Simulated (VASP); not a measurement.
# Sn: structure and properties in VASP, part 3 of 3

Aim: relax Sn with PBEsol, compute its properties on that cell and hold them against experiment. The start is a cell from a database of measured crystal structures.

VASP 6.6.1; PBEsol; plane waves and PAW (Sn_d).

So far. Step 4 (Density, ELF and potential (PBEsol)): In this run the pressure is 0.04 GPa, small enough to go on. Step 5 (Band structure (PBEsol)): There is no gap at this level. The relaxed cell has a = 6.544 Å (conventional setting).

The database entry behind the starting cell differs from later determinations by our own check (about 0.3 % short, nanocrystals), so it need not match the best structure at ambient conditions.

### 6. Total and projected DOS (PBEsol)

Here the states are counted by energy and projected on the atoms. The mesh is finer than in the run before.

File INCAR:

```
SYSTEM = Sn
PREC = Accurate
ENCUT = 400
EDIFF = 1E-06
NELM = 100
ISMEAR = -5
SIGMA = 0.2
LREAL = .FALSE.
ALGO = Normal
GGA = PS
NBANDS = 26
LORBIT = 11
LWAVE = .FALSE.
LCHARG = .FALSE.
KPAR = 2
NEDOS = 2001
```

File POSCAR:

```
Sn
1.0
    0.0000000000      3.2720116040      3.2720116040
    3.2720116040      0.0000000000      3.2720116040
    3.2720116040      3.2720116040      0.0000000000
Sn
2
Direct
    0.0000000000      0.0000000000      0.0000000000
    0.2500000000      0.2500000000      0.2500000000
```

File KPOINTS:

```
Automatic mesh
0
Gamma
8 8 8
0 0 0
```

PAW data sets: Sn_d (PBE family, release 64).

On the command line:

```console
mpirun -np 2 vasp_std
```

The log of the run:

```text
[... set-up lines as in an earlier step ...]
 entering main loop
       N       E                     dE             d eps       ncg     rms          rms(c)
DAV:   1     0.223668041852E+03    0.22367E+03   -0.11902E+04  1568   0.133E+03
DAV:   2     0.190424433258E+02   -0.20463E+03   -0.19830E+03  1540   0.361E+02
DAV:   3    -0.763363353784E+01   -0.26676E+02   -0.26501E+02  1760   0.116E+02
DAV:   4    -0.852341197792E+01   -0.88978E+00   -0.88907E+00  1710   0.239E+01
DAV:   5    -0.855481739881E+01   -0.31405E-01   -0.31399E-01  2194   0.409E+00    0.316E+00
DAV:   6    -0.848659906365E+01    0.68218E-01   -0.33091E-02  2078   0.213E+00    0.180E+00
DAV:   7    -0.845438275614E+01    0.32216E-01   -0.43500E-02  2036   0.202E+00    0.168E-01
DAV:   8    -0.845533077053E+01   -0.94801E-03   -0.66012E-03  1768   0.749E-01    0.540E-02
DAV:   9    -0.845556790597E+01   -0.23714E-03   -0.40545E-04  1670   0.142E-01    0.125E-02
DAV:  10    -0.845556649963E+01    0.14063E-05   -0.22755E-05  2022   0.302E-02    0.629E-03
DAV:  11    -0.845556664267E+01   -0.14303E-06   -0.33414E-06  1386   0.118E-02
   1 F= -.84555666E+01 E0= -.84555666E+01  d E =0.000000E+00
 -----------------------------------------------------------------------------
|                                                                             |
|           W    W    AA    RRRRR   N    N  II  N    N   GGGG   !!!           |
|           W    W   A  A   R    R  NN   N  II  NN   N  G    G  !!!           |
|           W    W  A    A  R    R  N N  N  II  N N  N  G       !!!           |
|           W WW W  AAAAAA  RRRRR   N  N N  II  N  N N  G  GGG   !            |
|           WW  WW  A    A  R   R   N   NN  II  N   NN  G    G                |
|           W    W  A    A  R    R  N    N  II  N    N   GGGG   !!!           |
|                                                                             |
|     Tetrahedron method does not include variations of the Fermi             |
|     occupations, so forces and stress will be inaccurate. We suggest        |
|     using a different smearing scheme ISMEAR = 1 or 2 for metals in         |
|     relaxations.                                                            |
|                                                                             |
 -----------------------------------------------------------------------------
```

The job ended after 17 s (2 MPI ranks of AMD EPYC 7R43, shared host; peak memory 0.28 GiB; 33 s of CPU time).

From OUTCAR (step 6):

```text
   k-points           NKPTS =     29   k-points in BZ     NKDIM =     29   number of bands    NBANDS=     26

   NELECT =      28.0000    total number of electrons

 E-fermi :   5.2304

 k-point     1 :       0.0000    0.0000    0.0000
  band No.  band energies     occupation
    ...
     10     -15.9638      2.00000
     11      -5.2338      2.00000
     12       4.3665      2.00000
     13       5.3185      1.80606
     14       5.3185      1.80606
     15       5.3185      0.00000
     16       7.3761      0.00000
     17       7.3761      0.00000
     18       7.3761      0.00000
     19      10.0717      0.00000
    ...

  Total       -0.1094746     -0.1094746     -0.1094746      0.0000000      0.0000000     -0.0000000
  in kB       -2.5035102     -2.5035102     -2.5035102      0.0000000      0.0000000     -0.0000000
  external PRESSURE =      -2.5035102 kB  Pullay stress =       0.0000000 kB

 POSITION                                       TOTAL-FORCE (eV/Angst)
 -----------------------------------------------------------------------------------
      0.00000      0.00000      0.00000        -0.000000     -0.000000      0.000000
      1.63601      1.63601      1.63601         0.000000      0.000000     -0.000000
 -----------------------------------------------------------------------------------
    total drift:                                0.000000     -0.000000      0.000000

  FREE ENERGIE OF THE ION-ELECTRON SYSTEM (eV)
  ---------------------------------------------------
  free  energy   TOTEN  =        -8.4555666427 eV

  energy  without entropy=       -8.4555666427  energy(sigma->0) =       -8.45556664

[... 7 parts as in an earlier step ...]

[... 9 further parts left out ...]
```

With tetrahedra the forces and stress of a metal are not exact derivatives of the energy.

This step gave:

- SCF cycles: 11
- irreducible k-points: 29
- free energy (TOTEN): -8.456 eV
- Fermi energy: 5.230 eV
- pressure: -0.2504 GPa
- DOS at the Fermi level: 0.02507 states/eV/cell

The density of states has structure finer than the step of the table below, so its rows give means over 1 eV, whole bins alone (the curve runs from -12.0 to 7.70 eV). Peaks (eV: height): total -2.3: 2.13, 1.4: 2.27, 3.0: 2.32, 4.2: 2.16; Sn p -3.1: 0.811, -2.3: 1.02, 3.0: 0.721, 5.4: 0.745; Sn s -8.8: 0.859, -6.2: 0.685, 1.4: 0.382; Sn d 3.0: 0.204, 3.4: 0.170, 4.2: 0.217, 7.4: 0.285.

States under -12.0 eV and over 7.7 eV are left out. The density of states by energy, zero at the Fermi level; means over each step; values in states/eV/cell:

```csv
energy (eV),total,Sn p,Sn s,Sn d
-11,0,0,0,0
-10,0.354,0.00680,0.214,1.0e-3
-9,0.980,0.0399,0.594,0.00747
-8,0.657,0.0412,0.395,0.00703
-7,0.453,0.0508,0.255,0.00643
-6,0.894,0.135,0.457,0.0122
-5,0.367,0.0631,0.186,0.00640
-4,0.181,0.0340,0.0920,0.00377
-3,1.20,0.516,0.0642,0.0153
-2,1.80,0.884,0.0451,0.0324
-1,1.01,0.548,0.00881,0.0293
0,0.144,0.0667,0.0147,0.00598
1,1.19,0.313,0.221,0.0635
2,1.37,0.392,0.186,0.0846
3,1.57,0.509,0.0912,0.131
4,1.67,0.540,0.0514,0.164
5,1.33,0.470,0.0444,0.117
6,1.17,0.327,0.0407,0.121
7,1.80,0.339,0.0569,0.235
```

The finer mesh and the other smearing move the Fermi level by +0.11 eV from the 5×5×5 run, one measure of the sampling error in the zero of the bands above. Of the states within 0.3 eV of the Fermi level, the largest shares in the PAW spheres are Sn p 48 % and Sn s 8 %. The rest lies in smaller channels or between the spheres.

### 7. Core-level energies (PBEsol)

ICORELEVEL = 1 prints the core eigenvalues in the potential of the ground state.

File INCAR:

```
SYSTEM = Sn
PREC = Accurate
ENCUT = 400
EDIFF = 1E-06
NELM = 100
ISMEAR = 1
SIGMA = 0.2
LREAL = .FALSE.
ALGO = Normal
GGA = PS
NBANDS = 20
LORBIT = 11
LWAVE = .FALSE.
LCHARG = .FALSE.
KPAR = 2
ICORELEVEL = 1
```

POSCAR is that of step 6.

File KPOINTS:

```
Automatic mesh
0
Gamma
5 5 5
0 0 0
```

On the command line:

```console
mpirun -np 2 vasp_std
```

The log of the run:

```text
[... set-up lines as in an earlier step ...]
 entering main loop
       N       E                     dE             d eps       ncg     rms          rms(c)
[... 12 cycles as in an earlier step ...]
   1 F= -.83870015E+01 E0= -.83869609E+01  d E =-.121958E-03
```

The job ended after 10 s (2 MPI ranks; peak memory 0.25 GiB; 19 s of CPU time).

OUTCAR, selected parts (step 7):

```text
   NELECT =      28.0000    total number of electrons

 the core state eigenenergies are
   1-  1s -28997.6617  2s  -4369.1766  2p  -3920.7964  3s   -835.3654  3p   -688.9131
       3d   -463.6330  4s   -124.1993  4p    -79.9667
   2-  1s -28997.6617  2s  -4369.1766  2p  -3920.7964  3s   -835.3654  3p   -688.9131
       3d   -463.6330  4s   -124.1993  4p    -79.9667

 E-fermi :   5.1243

[... 20 parts as in an earlier step ...]

[... 1 further part left out ...]
```

These are scalar-relativistic Kohn-Sham levels of the ground state, with no core hole, so they are not binding energies.

This step gave:

```
SCF cycles           : 12
bands                : 20
irreducible k-points : 10
free energy (TOTEN)  : -8.387 eV
Fermi energy         : 5.124 eV
pressure             : 0.03582 GPa
```

Kohn-Sham core levels. Core levels, by row:

```csv
atom,shell,level below the Fermi level (eV)
Sn1,1s,29003
Sn1,2s,4374
Sn1,2p,3926
Sn1,3s,840.5
Sn1,3p,694
Sn1,3d,468.8
Sn1,4s,129.3
Sn1,4p,85.09
Sn2,1s,29003
Sn2,2s,4374
Sn2,2p,3926
Sn2,3s,840.5
Sn2,3p,694
Sn2,3d,468.8
Sn2,4s,129.3
Sn2,4p,85.09
```

Atoms of one element give levels within 0.1 eV of each other.

### 8. Zone-centre phonons (PBEsol)

Zone-centre modes test whether the atoms sit at a minimum within this cell. IBRION = 8 takes the force constants from linear response, which needs tightly converged orbitals.

INCAR, as its differences from that of step 7:

```diff
@@ -3,3 +3,3 @@
 ENCUT = 400
-EDIFF = 1E-06
+EDIFF = 1E-08
 NELM = 100
@@ -15,2 +15,3 @@
 KPAR = 2
-ICORELEVEL = 1
+IBRION = 8
+ISIF = 2
```

POSCAR is that of step 7.

File KPOINTS:

```
Automatic mesh
0
Gamma
10 10 10
0 0 0
```

On the command line:

```console
mpirun -np 2 vasp_std
```

The log of the run:

```text
[... set-up lines as in an earlier step ...]
 entering main loop
       N       E                     dE             d eps       ncg     rms          rms(c)
DAV:   1     0.203348720028E+03    0.20335E+03   -0.12884E+04  1896   0.172E+03
DAV:   2     0.122861606809E+02   -0.19106E+03   -0.18804E+03  1900   0.398E+02
DAV:   3    -0.789179442741E+01   -0.20178E+02   -0.20088E+02  2148   0.133E+02
DAV:   4    -0.853488139772E+01   -0.64309E+00   -0.64277E+00  2116   0.270E+01
DAV:   5    -0.856103765486E+01   -0.26156E-01   -0.26156E-01  2672   0.492E+00    0.317E+00
DAV:   6    -0.849378809364E+01    0.67250E-01   -0.42575E-02  2504   0.281E+00    0.178E+00
DAV:   7    -0.846158510402E+01    0.32203E-01   -0.51458E-02  2148   0.257E+00    0.163E-01
DAV:   8    -0.846249287209E+01   -0.90777E-03   -0.66791E-03  2012   0.969E-01    0.553E-02
DAV:   9    -0.846276887389E+01   -0.27600E-03   -0.34076E-04  2196   0.124E-01    0.105E-02
DAV:  10    -0.846277789387E+01   -0.90200E-05   -0.19174E-05  2424   0.414E-02    0.537E-03
DAV:  11    -0.846277961615E+01   -0.17223E-05   -0.30811E-06  2036   0.115E-02    0.110E-03
DAV:  12    -0.846277961159E+01    0.45593E-08   -0.10020E-07  2096   0.344E-03    0.369E-04
DAV:  13    -0.846277961656E+01   -0.49686E-08   -0.17564E-08  1656   0.156E-03
   1 F= -.84627796E+01 E0= -.84624064E+01  d E =-.111966E-02
 Linear response reoptimize wavefunctions to high precision
DAV:   1    -0.846277959625E+01    0.20314E-07   -0.83043E-09  2148   0.136E-03
DAV:   2    -0.846277959623E+01    0.12278E-10   -0.35763E-10  1152   0.181E-04
 Linear response DOF=           1
 Linear response progress:
  Degree of freedom:   1/  1
       N       E                     dE             d eps       ncg     rms          rms(c)
RMM:   1    -0.214006758912E+00   -0.21401E+00    0.54566E-01  8577   0.996E+00
RMM:   2    -0.220660302411E+00   -0.66535E-02   -0.19876E-02 11987   0.116E+00    0.697E-02
RMM:   3    -0.220831048086E+00   -0.17075E-03   -0.16070E-03 12598   0.316E-01    0.324E-02
RMM:   4    -0.220743120918E+00    0.87927E-04   -0.10354E-04 12577   0.932E-02    0.115E-02
RMM:   5    -0.220732947792E+00    0.10173E-04   -0.17231E-05 12778   0.311E-02    0.385E-03
RMM:   6    -0.220731905583E+00    0.10422E-05   -0.83819E-07 12551   0.883E-03    0.196E-03
RMM:   7    -0.220729159775E+00    0.27458E-05   -0.10682E-06 12570   0.323E-03    0.226E-04
RMM:   8    -0.220727045993E+00    0.21138E-05   -0.53291E-07 13074   0.114E-03    0.188E-04
RMM:   9    -0.220725090793E+00    0.19552E-05   -0.13315E-07 12679   0.492E-04    0.503E-05
RMM:  10    -0.220725516480E+00   -0.42569E-06    0.12132E-08 13665   0.221E-04    0.305E-05
RMM:  11    -0.220725524894E+00   -0.84132E-08    0.12310E-08 13022   0.120E-04    0.782E-06
 first order change of Fermi-energy   0.96105E-04
 force on displaced ion       1 direction 1 :  -6.804  -0.000  -0.000
 Linear response finished
```

Run time: 2.6 min. Hardware: 2 MPI ranks; peak memory 0.74 GiB.

Parts of OUTCAR (step 8):

```text
   k-points           NKPTS =     47   k-points in BZ     NKDIM =     47   number of bands    NBANDS=     20

   NELECT =      28.0000    total number of electrons

  Total       -0.0598272     -0.0598272     -0.0598272      0.0000000     -0.0000000      0.0000000
  in kB       -1.3681541     -1.3681541     -1.3681541      0.0000000     -0.0000000      0.0000000
  external PRESSURE =      -1.3681541 kB  Pullay stress =       0.0000000 kB

 Eigenvectors and eigenvalues of the dynamical matrix
 ----------------------------------------------------

   1 f  =    5.292888 THz    33.256198 2PiTHz  176.551750 cm-1    21.889617 meV
             X         Y         Z           dx          dy          dz
      0.000000  0.000000  0.000000     0.000000   -0.707107    0.000000
      1.636006  1.636006  1.636006     0.000000    0.707107    0.000000

   2 f  =    5.292888 THz    33.256198 2PiTHz  176.551750 cm-1    21.889617 meV
             X         Y         Z           dx          dy          dz
      0.000000  0.000000  0.000000    -0.707107    0.000000    0.000000
      1.636006  1.636006  1.636006     0.707107    0.000000    0.000000

   3 f  =    5.292888 THz    33.256198 2PiTHz  176.551750 cm-1    21.889617 meV
             X         Y         Z           dx          dy          dz
      0.000000  0.000000  0.000000     0.000000    0.000000   -0.707107
      1.636006  1.636006  1.636006     0.000000    0.000000    0.707107

   4 f  =    0.000000 THz     0.000000 2PiTHz    0.000000 cm-1     0.000000 meV
             X         Y         Z           dx          dy          dz
      0.000000  0.000000  0.000000     0.707107    0.000000    0.000000
      1.636006  1.636006  1.636006     0.707107    0.000000    0.000000

   5 f  =    0.000000 THz     0.000000 2PiTHz    0.000000 cm-1     0.000000 meV
             X         Y         Z           dx          dy          dz
      0.000000  0.000000  0.000000     0.000000    0.707107    0.000000
      1.636006  1.636006  1.636006     0.000000    0.707107    0.000000

   6 f  =    0.000000 THz     0.000000 2PiTHz    0.000000 cm-1     0.000000 meV
             X         Y         Z           dx          dy          dz
      0.000000  0.000000  0.000000     0.000000    0.000000    0.707107
      1.636006  1.636006  1.636006     0.000000    0.000000    0.707107

 ELASTIC MODULI CONTR FROM IONIC RELAXATION (kBar)
 Direction    XX          YY          ZZ          XY          YZ          ZX
 --------------------------------------------------------------------------------
 XX          -0.0000      0.0000      0.0000      0.0000      0.0000      0.0000
 YY           0.0000     -0.0000      0.0000      0.0000      0.0000     -0.0000
 ZZ           0.0000      0.0000     -0.0000      0.0000      0.0000      0.0000
 XY           0.0000      0.0000      0.0000   -220.5949      0.0000      0.0000
 YZ           0.0000      0.0000      0.0000      0.0000   -220.5949      0.0000
 ZX           0.0000     -0.0000      0.0000      0.0000      0.0000   -220.5949
 --------------------------------------------------------------------------------

[... 8 parts as in an earlier step ...]

[... 3 further parts left out ...]
```

Energies printed during the response cycles are not total energies of the cell.

Numbers from this step:

| Property | Result |
| --- | --- |
| irreducible k-points | 47 |
| pressure of the cell | -0.1368 GPa |
| largest force of the cell | 0 eV/Å |
| Fermi energy | 5.189 eV |

Modes at Γ:

```csv
mode,frequency (cm⁻¹),symmetry
1,0.0,acoustic
2,0.0,acoustic
3,0.0,acoustic
4,176.6,T2g
5,176.6,T2g
6,176.6,T2g
```

Displacements in mode 4 (176.6 cm⁻¹), the largest set to 1:
```
Sn1  0.00  0.00 -1.00
Sn2  0.00  0.00  1.00
```

The three acoustic modes come out at zero, and all others are real. By the characters of their eigenvectors the optical modes sort into (cm⁻¹) Raman active: T2g 177. With a centre of inversion no mode is active in both.

### 9. A single point (PBEsol), changed input

A single point gives energy, forces and stress at these settings. Some settings are moved from the usual, to see what they do.

INCAR, as its differences from that of step 8:

```diff
@@ -3,3 +3,3 @@
 ENCUT = 400
-EDIFF = 1E-08
+EDIFF = 1E-06
 NELM = 100
@@ -15,3 +15,3 @@
 KPAR = 2
-IBRION = 8
 ISIF = 2
+NELECT = 27.9
```

POSCAR is that of step 8.

File KPOINTS:

```
Automatic mesh
0
Gamma
5 5 5
0 0 0
```

On the command line:

```console
mpirun -np 2 vasp_std
```

The log of the run:

```text
[... set-up lines as in an earlier step ...]
 entering main loop
       N       E                     dE             d eps       ncg     rms          rms(c)
DAV:   1     0.203029461746E+03    0.20303E+03   -0.12519E+04   400   0.160E+03
DAV:   2     0.123251465962E+02   -0.19070E+03   -0.18769E+03   408   0.401E+02
DAV:   3    -0.830194840287E+01   -0.20627E+02   -0.20533E+02   468   0.135E+02
DAV:   4    -0.893417643254E+01   -0.63223E+00   -0.63127E+00   444   0.263E+01
DAV:   5    -0.895989320338E+01   -0.25717E-01   -0.25716E-01   568   0.490E+00BRMIX: very serious problems
 the old and the new charge density differ
 old charge density:    28.00000 new   27.90000
BRMIX: very serious problems
 the old and the new charge density differ
 old charge density:    28.00000 new   27.90000
    0.312E+00
DAV:   6    -0.890956445770E+01    0.50329E-01   -0.43286E-02   544   0.306E+00    0.175E+00
DAV:   7    -0.887970633926E+01    0.29858E-01   -0.46910E-02   492   0.251E+00    0.169E-01
DAV:   8    -0.888058580794E+01   -0.87947E-03   -0.60812E-03   408   0.893E-01    0.647E-02
DAV:   9    -0.888101281767E+01   -0.42701E-03   -0.48703E-04   480   0.158E-01    0.170E-02
DAV:  10    -0.888102088003E+01   -0.80624E-05   -0.51177E-05   464   0.945E-02    0.437E-03
DAV:  11    -0.888102490163E+01   -0.40216E-05   -0.74486E-06   328   0.159E-02    0.172E-03
DAV:  12    -0.888102517951E+01   -0.27788E-06   -0.30384E-07   320   0.562E-03
   1 F= -.88810252E+01 E0= -.88798763E+01  d E =-.344668E-02
```

Run time: 7 s. Hardware: 2 MPI ranks; peak memory 0.26 GiB.

OUTCAR, selected parts (step 9):

```text
NELECT = 27.9

 ion  position               nearest neighbor table
   1  0.000  0.000  0.000-   2 2.83   2 2.83   2 2.83   2 2.83
   2  0.250  0.250  0.250-   1 2.83   1 2.83   1 2.83   1 2.83

 E-fermi :   4.8285

 k-point     1 :       0.0000    0.0000    0.0000
  band No.  band energies     occupation
    ...
      8     -15.9887      2.00000
      9     -15.9826      2.00000
     10     -15.9826      2.00000
     11      -5.2240      2.00000
     12       4.3645      2.00498
     13       5.3229     -0.00262
     14       5.3229     -0.00262
     15       5.3229     -0.00262
     16       7.3974     -0.00000
     17       7.3974     -0.00000
    ...

  Total       -1.0069118     -1.0069118     -1.0069118      0.0000000      0.0000000     -0.0000000
  in kB      -23.0264776    -23.0264776    -23.0264776      0.0000000      0.0000000     -0.0000000
  external PRESSURE =     -23.0264776 kB  Pullay stress =       0.0000000 kB

 POSITION                                       TOTAL-FORCE (eV/Angst)
 -----------------------------------------------------------------------------------
      0.00000      0.00000      0.00000         0.000000      0.000000      0.000000
      1.63601      1.63601      1.63601        -0.000000     -0.000000     -0.000000
 -----------------------------------------------------------------------------------
    total drift:                                0.000000     -0.000000      0.000000

  FREE ENERGIE OF THE ION-ELECTRON SYSTEM (eV)
  ---------------------------------------------------
  free  energy   TOTEN  =        -8.8810251795 eV

  energy  without entropy=       -8.8775785017  energy(sigma->0) =       -8.87987629

[... 8 parts as in an earlier step ...]

[... 8 further parts left out ...]
```

The run converged; its settings lie outside those of the reference runs, so its numbers are set aside.

Settings moved from the usual: NELECT = 27.9.

NELECT differs from the neutral count, so the cell is charged against a uniform background: another system, not a numerical setting.

### 10. Results

```yaml
relaxed_volume: 35.03 Å³/atom
relaxed_conventional_cell_a_b_c: 6.544, 6.544, 6.544 Å
space_group_after_relaxing_within_0p02_a: Fd-3m (No. 227)
band_gap: none, a metal
dos_at_the_fermi_level: 0.0251 states/eV/cell
shallowest_level_of_the_frozen_cores: Sn1 4p, 85.1 eV deep
highest_zone_centre_mode: 177 cm⁻¹
```

In words: With PBEsol, Sn relaxes to 35.03 Å³/atom in space group Fd-3m (held by the symmetry of the run) and comes out as a metal. Against the listed cell the volume lies +3.6 %. Band structure (PBEsol): Of the bands kept, 2 cross the Fermi level on this path. Zone-centre phonons (PBEsol): The highest mode in this list at Γ lies at 176.6 cm⁻¹. Spin-orbit coupling is left out, and with elements this heavy it would split and shift bands near the Fermi level. The k-sampling is coarse for a metal, so the Fermi level, pressures and the shape of the cell carry errors. Modes at Γ alone can't show that the crystal is stable at other wave vectors. No search among competing phases was made. All values are for a static lattice at zero temperature.

Comparison with the measured values:

| quantity | measured | PBEsol |
| --- | --- | --- |
| lattice constant a (Å) | 6.4892 | 6.544 (+0.8 %) |

Measured values from arxiv:1703.07488 (2017).

**Verdict.** The lattice constant a is off by +0.8 %: fair agreement. The grades are ours: good and fair within 0.7 and 1.5 % for the lattice constant a. For lattice constants the calculation has a static lattice, without zero-point motion or thermal expansion. As a rule both would widen the computed cell, so the excess over experiment is if anything larger than shown.

[Lines on the potential files, build, host, timing and source positions are cut from VASP's logs without a mark.]

[Logs are printed without paths, hosts, clocks, repeated set-up lines and the standing remarks that a program may print on its own settings, such as how far it seeks lower states.]

[Hosts, paths, dates, database ids (printed as entryN), source tags and the programs' standing remarks are cut or masked in the printed files.]

[A measured line is paired with the nearest computed mode of its activity, which favours agreement.]

[In band tables of VASP the shares of atoms and orbitals are scaled to a sum of 1 inside the atoms' spheres.]
